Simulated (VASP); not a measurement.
Set up this calculation in VASP 6.6.1, as the native input.

```yaml
Task: single point
Functional: PBE
Potentials_or_basis: VASP PAW PBE potentials, release 64 (Tb, Cu, S)
Cutoff: 520 eV
k_mesh: 8 × 8 × 4
Occupations: fermi-dirac, width 0.05 eV
Spin: collinear spin, ferromagnetic start
Starting_moments: "[6.0, 0.6, 0.6, 0.0, 0.0] μB"
Further_INCAR_settings: ALGO = Normal; EDIFF = 1e-07; NBANDS = 38
```

The structure of TbCu2S2 lies in POSCAR:

```
TbCu2S2
1.0
    3.9539534722      0.0000000000      0.0000000000
   -1.9769767361      3.4242241523      0.0000000000
    0.0000000000      0.0000000000      6.3718870000
Tb Cu S
1 2 2
Direct
    0.0000000000      0.0000000000      0.0000000000
    0.3333333333      0.6666666667      0.3285090000
    0.6666666667      0.3333333333      0.6714910000
    0.3333333333      0.6666666667      0.7294860000
    0.6666666667      0.3333333333      0.2705140000
```

The cell comes from a database or a generator and needn't be the stable form of this composition.

One way to write it, as run:

INCAR

```
PREC = Accurate
ENCUT = 520
EDIFF = 1E-7
ISMEAR = -1
SIGMA = 0.05
LREAL = False
LASPH = True
NELM = 120
ALGO = Normal
ISIF = 2
LWAVE = False
LCHARG = True
ISPIN = 2
MAGMOM = 6 0.6 0.6 0 0
LORBIT = 11
LMAXMIX = 6
GGA = PE
LELF = True
LVHAR = True
NBANDS = 38
```

KPOINTS

```
regular mesh
0
Gamma
  8 8 4
```

Potentials or basis: VASP PAW PBE potentials, release 64 (Tb, Cu, S).

Command:

```bash
$ cat potpaw_PBE.64/Tb/POTCAR potpaw_PBE.64/Cu/POTCAR potpaw_PBE.64/S/POTCAR > POTCAR
$ mpirun -np 1 vasp_std > vasp.out
```

It gave:

| Item | Value |
| --- | --- |
| Pressure | 1.5 GPa |
| Largest force | 0.205 eV/Å |
| Band gap on the k mesh | none (metal or under the smearing width) |
| Net moment | 5.49 μB per cell |
| Site moments | Tb +5.48; Cu -0.02; S -0.02 μB |
| Valence electrons inside the program's atomic spheres | Tb 16.39; Cu 10.00; S 3.71 |

Caveat: the magnetic or orbital state may not be the lowest; spin-orbit coupling is left out, which moves the levels of the heavy elements; without U or exact exchange the f levels are misplaced, which can close gaps and shift moments and volumes.

Run time: 6.7 min on 1 thread of Intel(R) Xeon(R) Platinum 8559C (Emerald Rapids), with other jobs on the host, peak memory 0.38 GiB.
